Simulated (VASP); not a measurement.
# K2Sc4F13 (a cell with a defect) in VASP: notebook

K2Sc4F13 (a cell with a defect) is run at these levels: PBEsol; tasks: single point.

Program: VASP 6.6.1. These are calculated values, not measurements. Logs are shortened: lines on timing, memory, paths and dates and some standing lists are left out, and cuts for length are marked.

## 1. The cell of the first run

The cell holds a defect, 19 atoms: a = 6.224 Å, b = 6.224 Å, c = 8.097 Å, α = 90.00°, β = 90.00°, γ = 116.57°.

## 2. Single point, PBEsol

INCAR reads:

```
SYSTEM = K2Sc4F13
PREC = Accurate
ENCUT = 520
EDIFF = 1E-6
ISMEAR = -1
SIGMA = 0.05
LREAL = Auto
LASPH = .TRUE.
NELM = 100
ALGO = Normal
ISIF = 2
LWAVE = .FALSE.
LCHARG = .FALSE.
GGA = PS
NBANDS = 92
```

KPOINTS reads:

```
Automatic mesh
0
G
  2 2 1
  0 0 0
```

POSCAR reads:

```
K2Sc4F13
1.0
    3.2720680000     -5.2948110000      0.0000000000
    3.2720680000      5.2948110000      0.0000000000
    0.0000000000      0.0000000000      8.0966900000
K Sc F
2 4 13
Direct
    0.0312680499      0.0150635055     -0.0607902736
    0.0242457331      0.0176543741      0.5032426831
    0.3454105155      0.6919762381      0.2523747358
    0.6921003030      0.2712354223      0.2339104004
    0.2815973330      0.6445753505      0.7453416149
    0.6486498468      0.2877304485      0.7292239174
    0.3111879535      0.6905027204      0.0176985904
    0.6434330741      0.2915413824     -0.0381884449
    0.3001914705      0.0270939038      0.1854338007
    0.7101876437      0.9683838286      0.2344538324
    0.0336058093      0.3370160727      0.2143221489
    0.5585794554      0.5100413679      0.2567839450
    0.3120681288      0.7615648153      0.5073554749
    0.7305706279      0.3068161256      0.4640414787
    0.3218006443      0.0309120744      0.6898868550
    0.6386833906      0.9211863921      0.7747857458
    0.0410875719      0.3243082572      0.7740694037
    0.9411963717      0.6125916302      0.7490097805
    0.4647117806      0.4670536961      0.6880712983
```

Potentials or basis: VASP PAW PBE potentials, release 64 (K_sv, Sc_sv, F).

Launch:

```
cat potpaw_PBE.64/K_sv/POTCAR potpaw_PBE.64/Sc_sv/POTCAR potpaw_PBE.64/F/POTCAR > POTCAR
mpirun -np 1 vasp_std > vasp.out
```

OUTCAR:

```text
SYSTEM = K2Sc4F13
   PREC = Accurate
   ENCUT = 520
   EDIFF = 1E-6
   ISMEAR = -1
   LREAL = Auto
   LASPH = .TRUE.
   NELM = 100
   ISIF = 2
   GGA = PS

 ion  position               nearest neighbor table
   1  0.031  0.015  0.939-  17 2.32   9 2.58  16 2.61  15 2.68  18 2.78   2 3.53
   2  0.024  0.018  0.503-  15 2.36  10 2.85   1 3.53
   3  0.345  0.692  0.252-   7 1.91  12 2.09  13 2.14  10 2.15  11 2.22   9 2.29   4 3.27
   4  0.692  0.271  0.234-  14 1.88  10 1.94  11 1.98  12 2.01   8 2.24   9 2.26   3 3.27
   5  0.282  0.645  0.745-  17 1.90  19 1.97  18 2.04  13 2.04  16 2.13   7 2.22  15 2.35
   6  0.649  0.288  0.729-   8 1.88  19 1.95  15 1.97  18 2.03  14 2.20  16 2.28  17 2.38
   7  0.311  0.691  0.018-   3 1.91   5 2.22
   8  0.643  0.292  0.962-   6 1.88   4 2.24
   9  0.300  0.027  0.185-   4 2.26   3 2.29   1 2.58
  10  0.710  0.968  0.234-   4 1.94   3 2.15   2 2.85
  11  0.034  0.337  0.214-   4 1.98   3 2.22
  12  0.559  0.510  0.257-   4 2.01   3 2.09
  13  0.312  0.762  0.507-   5 2.04   3 2.14
  14  0.731  0.307  0.464-   4 1.88   6 2.20
  15  0.322  0.031  0.690-   6 1.97   5 2.35   2 2.36   1 2.68
  16  0.639  0.921  0.775-   5 2.13   6 2.28   1 2.61
  17  0.041  0.324  0.774-   5 1.90   1 2.32   6 2.38
  18  0.941  0.613  0.749-   6 2.03   5 2.04   1 2.78
  19  0.465  0.467  0.688-   6 1.95   5 1.97

  LATTYP: Found a base centered orthorhombic cell.
 ALAT       =     6.5441360000
 B/A-ratio  =     1.6181848910
 C/A-ratio  =     1.2372435414

  Lattice vectors:

 A1 = (   3.2720680000,  -5.2948110000,   0.0000000000)
 A2 = (   3.2720680000,   5.2948110000,   0.0000000000)
 A3 = (   0.0000000000,   0.0000000000,   8.0966900000)

Analysis of symmetry for initial positions (statically):
=====================================================================
 Subroutine PRICEL returns:
 Original cell was already a primitive cell.

 Routine SETGRP: Setting up the symmetry group for a
 base centered orthorhombic supercell.

 Subroutine GETGRP returns: Found  1 space group operations
 (whereof  1 operations were pure point group operations)
 out of a pool of  8 trial point group operations.

The static configuration has the point symmetry C_1 .

Analysis of symmetry for dynamics (positions and initial velocities):
=====================================================================
 Subroutine PRICEL returns:
 Original cell was already a primitive cell.

 Routine SETGRP: Setting up the symmetry group for a
 base centered orthorhombic supercell.

 Subroutine GETGRP returns: Found  1 space group operations
 (whereof  1 operations were pure point group operations)
 out of a pool of  8 trial point group operations.

The dynamic configuration has the point symmetry C_1 .

 Subroutine INISYM returns: Found  1 space group operations
 (whereof  1 operations are pure point group operations),
 and found     1 'primitive' translations

----------------------------------------------------------------------------------------

                                     Primitive cell

  volume of cell :     280.5500

  direct lattice vectors                    reciprocal lattice vectors
     3.272068000 -5.294811000  0.000000000     0.152808560 -0.094432077  0.000000000
     3.272068000  5.294811000  0.000000000     0.152808560  0.094432077  0.000000000
     0.000000000  0.000000000  8.096690000     0.000000000  0.000000000  0.123507260

  length of vectors
     6.224263211  6.224263211  8.096690000     0.179632606  0.179632606  0.123507260

  position of ions in fractional coordinates (direct lattice)
     0.031268050  0.015063506  0.939209726
     0.024245733  0.017654374  0.503242683
     0.345410515  0.691976238  0.252374736
     0.692100303  0.271235422  0.233910400
     0.281597333  0.644575350  0.745341615
     0.648649847  0.287730448  0.729223917
[... 11 lines left out ...]
     0.941196372  0.612591630  0.749009781
     0.464711781  0.467053696  0.688071298

  ion indices of the primitive-cell ions
   primitive index   ion index
                 1           1
                 2           2
                 3           3
                 4           4
                 5           5
                 6           6
[... 11 lines left out ...]
                18          18
                19          19

----------------------------------------------------------------------------------------

 KPOINTS: Automatic mesh

Automatic generation of k-mesh.
 Grid dimensions read from file:
 generate k-points for:    2    2    1

 Generating k-lattice:

  Cartesian coordinates                     Fractional coordinates (reciprocal lattice)
     0.076404280 -0.047216038  0.000000000     0.500000000  0.000000000  0.000000000
     0.076404280  0.047216038  0.000000000     0.000000000  0.500000000  0.000000000
     0.000000000  0.000000000  0.123507260     0.000000000  0.000000000  1.000000000

  Length of vectors
     0.089816303  0.089816303  0.123507260

  Shift w.r.t. Gamma in fractional coordinates (k-lattice)
     0.000000000  0.000000000  0.000000000

 Subroutine IBZKPT returns following result:
 ===========================================

 Found      4 irreducible k-points:

 Following reciprocal coordinates:
            Coordinates               Weight
  0.000000  0.000000  0.000000      1.000000
  0.500000  0.000000  0.000000      1.000000
  0.000000  0.500000  0.000000      1.000000
  0.500000  0.500000  0.000000      1.000000
   k-points           NKPTS =      4   k-points in BZ     NKDIM =      4   number of bands    NBANDS=     92
   number of dos      NEDOS =    301   number of ions     NIONS =     19
   total plane-waves  NPLWV = 138240
   dimension x,y,z NGX =    48 NGY =   48 NGZ =   60
   dimension x,y,z NGXF=    96 NGYF=   96 NGZF=  120
   ions per type =               2   4  13
   NGX,Y,Z   is equivalent  to a cutoff of  12.82, 12.82, 12.32 a.u.
   NGXF,Y,Z  is equivalent  to a cutoff of  25.64, 25.64, 24.64 a.u.
 SYSTEM =  K2Sc4F13
   PREC   = accura    normal or accurate (medium, high low for compatibility)
   ISTART =      0    job   : 0-new  1-cont  2-samecut
   ICHARG =      2    charge: 1-file 2-atom 10-const
   ISPIN  =      1    spin polarized calculation?
   LNONCOLLINEAR =      F non collinear calculations
   LSORBIT =      F    spin-orbit coupling
   LASPH  =      T    aspherical Exc in radial PAW
   ENCUT  =  520.0 eV  38.22 Ry    6.18 a.u.  11.57 11.57 15.05*2*pi/ulx,y,z
   NELM   =    100;   NELMIN=  2; NELMDL= -5     # of ELM steps
   EDIFF  = 0.1E-05   stopping-criterion for ELM
   LREAL  =      T    real-space projection
   EDIFFG = 0.1E-04   stopping-criterion for IOM
   NSW    =      0    number of steps for IOM
   IBRION =     -1    ionic relax: 0-MD 1-quasi-New 2-CG
   NFREE  =      0    steps in history (QN), initial steepest desc. (CG)
   ISIF   =      2    stress and relaxation
   ISYM   =      2    0-nonsym 1-usesym 2-fastsym
   POTIM  = 0.5000    time-step for ionic-motion
   TEBEG  =    0.0;   TEEND  =   0.0 temperature during run
   PSTRESS=    0.0 pullay stress
   NELECT =     153.0000    total number of electrons
   NUPDOWN=      -1.0000    fix difference up-down
   EMIN   =  10.00;   EMAX   =-10.00  energy-range for DOS
   EFERMI =   0.00;   METHOD = LEGACY
   ISMEAR =    -1;   SIGMA  =   0.05  broadening in eV -4-tet -1-fermi 0-gaus
   EFERMI_NEDOS =   21; number of points for ismear=-14 and -15
   IALGO  =     38    algorithm
   IMIX   =      4    mixing-type and parameters
     AMIX     =   0.40;   BMIX     =  1.00
     AMIX_MAG =   1.60;   BMIX_MAG =  1.00
  volume/ion in A,a.u.               =      14.77        99.64
  Fermi-wavevector in a.u.,A,eV,Ry     =   1.337525  2.527556 24.340454  1.788973
  Thomas-Fermi vector in A             =   2.466067
   LORBIT       =      0    0 simple, 1 ext, 2 COOP (PROOUT), +10 PAW based schemes
   GGA     = PS    functional components
   LHFCALC =     F    Hartree Fock is set to
   AEXX    =    0.0000 exact exchange contribution
   IVDW    =     0    specifies the selected vdW correction
   LEPSILON=     F    determine dielectric tensor
   LRPA    =     F    only Hartree local field effects (RPA)
 non-spin polarized calculation
  energy-cutoff  :      520.00
  volume of cell :      280.55
 maximum number of plane-waves:      7564
 NGX is ok and might be reduce to    48
   NGX = 23   NGY = 23   NGZ = 31

 number of electron     153.0000003 magnetization

 Free energy of the ion-electron system (eV)
  ---------------------------------------------------
  ext. energy  EPLUGINS =         0.00000000
  ---------------------------------------------------
  free energy    TOTEN  =      -120.44397826 eV

  energy without entropy =     -120.38823290  energy(sigma->0) =     -120.41610558

 E-fermi :   3.9730     XC(G=0):  -9.2827

 val. band max:        3.9525469462   @ k =   0.0000   0.0000   0.0000
 cond. band min:       4.0374208779   @ k =   0.5000   0.5000   0.0000
 fundamental gap:      0.0848739317
 Fermi energy:         3.9730336502

 k-point     1 :       0.0000    0.0000    0.0000
  band No.  band energies     occupation
      1     -48.1313      2.00000
      2     -48.0650      2.00000
      3     -47.8127      2.00000
      4     -47.4551      2.00000
      5     -27.9843      2.00000
      6     -27.4392      2.00000
[... 80 lines left out ...]
     87       5.2759      0.00000
     88       5.2953      0.00000

 k-point     2 :       0.5000    0.0000    0.0000
  band No.  band energies     occupation
      1     -48.1302      2.00000
      2     -48.0661      2.00000
      3     -47.8126      2.00000
      4     -47.4552      2.00000
      5     -27.9855      2.00000
      6     -27.4208      2.00000
[... 80 lines left out ...]
     87       5.3704      0.00000
     88       5.4576      0.00000

 k-point     3 :       0.0000    0.5000    0.0000
  band No.  band energies     occupation
      1     -48.1304      2.00000
      2     -48.0658      2.00000
      3     -47.8125      2.00000
      4     -47.4553      2.00000
      5     -27.9861      2.00000
      6     -27.4332      2.00000
[... 80 lines left out ...]
     87       5.2449      0.00000
     88       5.3833      0.00000

 k-point     4 :       0.5000    0.5000    0.0000
  band No.  band energies     occupation
      1     -48.1304      2.00000
      2     -48.0658      2.00000
      3     -47.8126      2.00000
      4     -47.4552      2.00000
      5     -27.9863      2.00000
      6     -27.4542      2.00000
[... 80 lines left out ...]
     87       5.2584      0.00000
     88       5.3809      0.00000
 [bands above 88 left out]

------------------------ aborting loop because EDIFF is reached ----------------------------------------

  FORCE on cell =-STRESS in cart. coord.  units (eV):
  Direction    XX          YY          ZZ          XY          YZ          ZX
  --------------------------------------------------------------------------------------
  -------------------------------------------------------------------------------------
  Total        4.4079710      9.2558389      4.3115079      4.4948796      1.7266826     -0.1962260
  in kB       25.1732343     52.8586516     24.6223486     25.6695561      9.8608151     -1.1206160
  external PRESSURE =      34.2180782 kB  Pullay stress =       0.0000000 kB

 VOLUME and BASIS-vectors are now :
 -----------------------------------------------------------------------------
  energy-cutoff  :      520.00
  volume of cell :      280.55
      direct lattice vectors                 reciprocal lattice vectors
     3.272068000 -5.294811000  0.000000000     0.152808560 -0.094432077  0.000000000
     3.272068000  5.294811000  0.000000000     0.152808560  0.094432077  0.000000000
     0.000000000  0.000000000  8.096690000     0.000000000  0.000000000  0.123507260

 POSITION                                       TOTAL-FORCE (eV/Angst)
 -----------------------------------------------------------------------------------
      0.15160     -0.08580      7.60449        -0.508024     -0.476000      0.981488
      0.13710     -0.03490      4.07460        -0.396554      0.320044     -0.647236
      3.39440      1.83500      2.04340         0.030769     -0.076486      0.114598
      3.15210     -2.22840      1.89390        -0.536163      1.576763     -2.264044
      3.03050      1.92190      6.03480         2.511020      1.267853      0.474983
      3.06390     -1.91100      5.90430        -0.032358     -2.100263     -0.627609
[... 11 lines left out ...]
      5.08410     -1.73990      6.06450         0.962235      1.906319     -0.355688
      3.04880      0.01240      5.57110         0.348589      0.118227     -0.375923
 -----------------------------------------------------------------------------------
    total drift:                                0.008404      0.010536      0.007637

  FREE ENERGIE OF THE ION-ELECTRON SYSTEM (eV)
  ---------------------------------------------------
  free  energy   TOTEN  =      -120.4439782561 eV

  energy  without entropy=     -120.3882328984  energy(sigma->0) =     -120.41610558
```

It took 3.9 min on 1 thread of Intel Xeon Platinum 8375C at 2.90GHz (Ice Lake), shared host; peak memory 0.37 GiB.

What came out:

```
Free energy   : -120.4440 eV
Pressure      : 3.4 GPa
Largest force : 2.853 eV/Å
```

Forces in eV/Å, atoms in the order of the input:
```
K   -0.508 -0.476  0.981
K   -0.397  0.320 -0.647
Sc   0.031 -0.076  0.115
Sc  -0.536  1.577 -2.264
Sc   2.511  1.268  0.475
Sc  -0.032 -2.100 -0.628
F   -0.215 -0.117 -1.853
F    0.135  0.098  1.520
F    0.306 -0.970  1.133
F   -1.780 -0.718  0.190
F    1.793 -0.147  0.289
F   -0.183  0.999  0.140
F   -0.836 -1.047 -1.523
F    0.106 -0.226  2.291
F   -0.207  0.343  1.331
F    0.122  0.309 -0.362
F   -1.620 -1.060 -0.457
F    0.962  1.906 -0.356
F    0.349  0.118 -0.376
```

Stress tensor (GPa, compression positive):
```
 2.52  2.57 -0.11
 2.57  5.29  0.99
-0.11  0.99  2.46
```

Caveat: the k points lie up to 0.78 Å⁻¹ apart; the PAW data sets were made with another functional, which shifts forces and pressure a little; an odd number of electrons without spin polarisation forces a metal; a magnetic or distorted state may lie lower.

## 3. Single point, PBEsol

INCAR reads:

```
  ALGO = Normal
  EDIFF = 1E-7
  ENCUT = 520
  GGA = PS
  ISIF = 2
  ISMEAR = -1
  LASPH = True
  LCHARG = False
  LREAL = Auto
  LWAVE = False
  NBANDS = 92
  NELM = 80
  PREC = Accurate
  SIGMA = 0.05
```

KPOINTS reads:

```
k-points
0
Gamma
  2 2 1
```

POSCAR reads:

```
K2Sc4F13
1.0
    3.2720680000     -5.2948110000      0.0000000000
    3.2720680000      5.2948110000      0.0000000000
    0.0000000000      0.0000000000      8.0966900000
K Sc F
2 4 13
Direct
    0.0016011033      0.0514234671      0.0120296072
    0.0211069794      0.0174619012      0.5197432531
    0.3940053294      0.7139789790      0.2164588245
    0.6642284165      0.2975486615      0.2499539935
    0.3183158437      0.6679411656      0.7311012278
    0.6749880051      0.2844358211      0.7471571716
    0.2613267712      0.7240439485     -0.0046315223
    0.6315234432      0.2728893012      0.0138451639
    0.3515639146     -0.0025186013      0.2347378991
    0.7363377837      0.9519828747      0.2763968980
    0.0094932004      0.3832553611      0.1909545753
    0.4593672385      0.4408585514      0.2740749615
    0.3101559273      0.7236551060      0.4566310431
    0.7071063516      0.1857846274      0.4915218441
    0.3792427157      0.0462374394      0.6959881137
    0.6315964823      0.8878095936      0.8277827112
    0.0317258867      0.2994408250      0.7752550734
    0.9564787548      0.6086476424      0.7953744061
    0.4804040030      0.4670701937      0.6505744940
```

Potentials or basis: VASP PAW PBE potentials, release 64 (K_sv, Sc_sv, F).

Launch:

```
cat potpaw_PBE.64/K_sv/POTCAR potpaw_PBE.64/Sc_sv/POTCAR potpaw_PBE.64/F/POTCAR > POTCAR
mpirun -np 1 vasp_std > vasp.out
```

Wall time 5.9 min (1 thread of Intel Xeon Platinum 8375C at 2.90GHz (Ice Lake), shared host); peak memory 0.37 GiB.

Results (log left out):

| Property | Result |
| --- | --- |
| Free energy | -119.6805 eV |
| Pressure | 2.9 GPa |
| Largest force | 3.733 eV/Å |

Forces in eV/Å, atoms in the order of the input:
```
K   -0.069 -0.835  0.093
K    0.057 -0.083 -0.006
Sc  -1.249 -0.057 -0.100
Sc   0.724 -3.500  1.077
Sc  -0.752  0.595  0.553
Sc   2.696 -1.052  0.589
F    0.273 -0.591 -0.273
F   -0.166  0.134 -1.631
F    0.339  2.062  0.187
F   -0.826 -0.200 -1.153
F    0.917  0.343  0.735
F   -0.340  1.159  0.444
F   -0.793 -0.214  1.288
F    1.084  1.074  0.638
F   -3.612  0.479 -0.009
F    0.638 -0.098 -0.569
F   -0.099 -0.794 -0.859
F    0.704  1.766 -1.190
F    0.475 -0.188  0.188
```

Stress tensor (GPa, compression positive):
```
 4.12  2.04  0.40
 2.04  5.73  0.56
 0.40  0.56 -1.19
```

Levels at points of the mesh, in eV from the Fermi level:
```
           k point  band 74  band 75  band 76  band 77  band 78  band 79
(0.00, 0.00, 0.00)    -6.10    -5.72    -5.52    -0.42     0.12     0.33
(0.50, 0.00, 0.00)    -6.17    -5.72    -5.55     0.06     0.21     0.33
(0.00, 0.50, 0.00)    -6.16    -5.78    -5.51     0.01     0.25     0.35
(0.50, 0.50, 0.00)    -6.13    -5.73    -5.54     0.08     0.15     0.27
```

Caveat: the k points lie up to 0.78 Å⁻¹ apart; the PAW data sets were made with another functional, which shifts forces and pressure a little; an odd number of electrons without spin polarisation forces a metal; a magnetic or distorted state may lie lower.

(Part 1 of 2 ends here.)
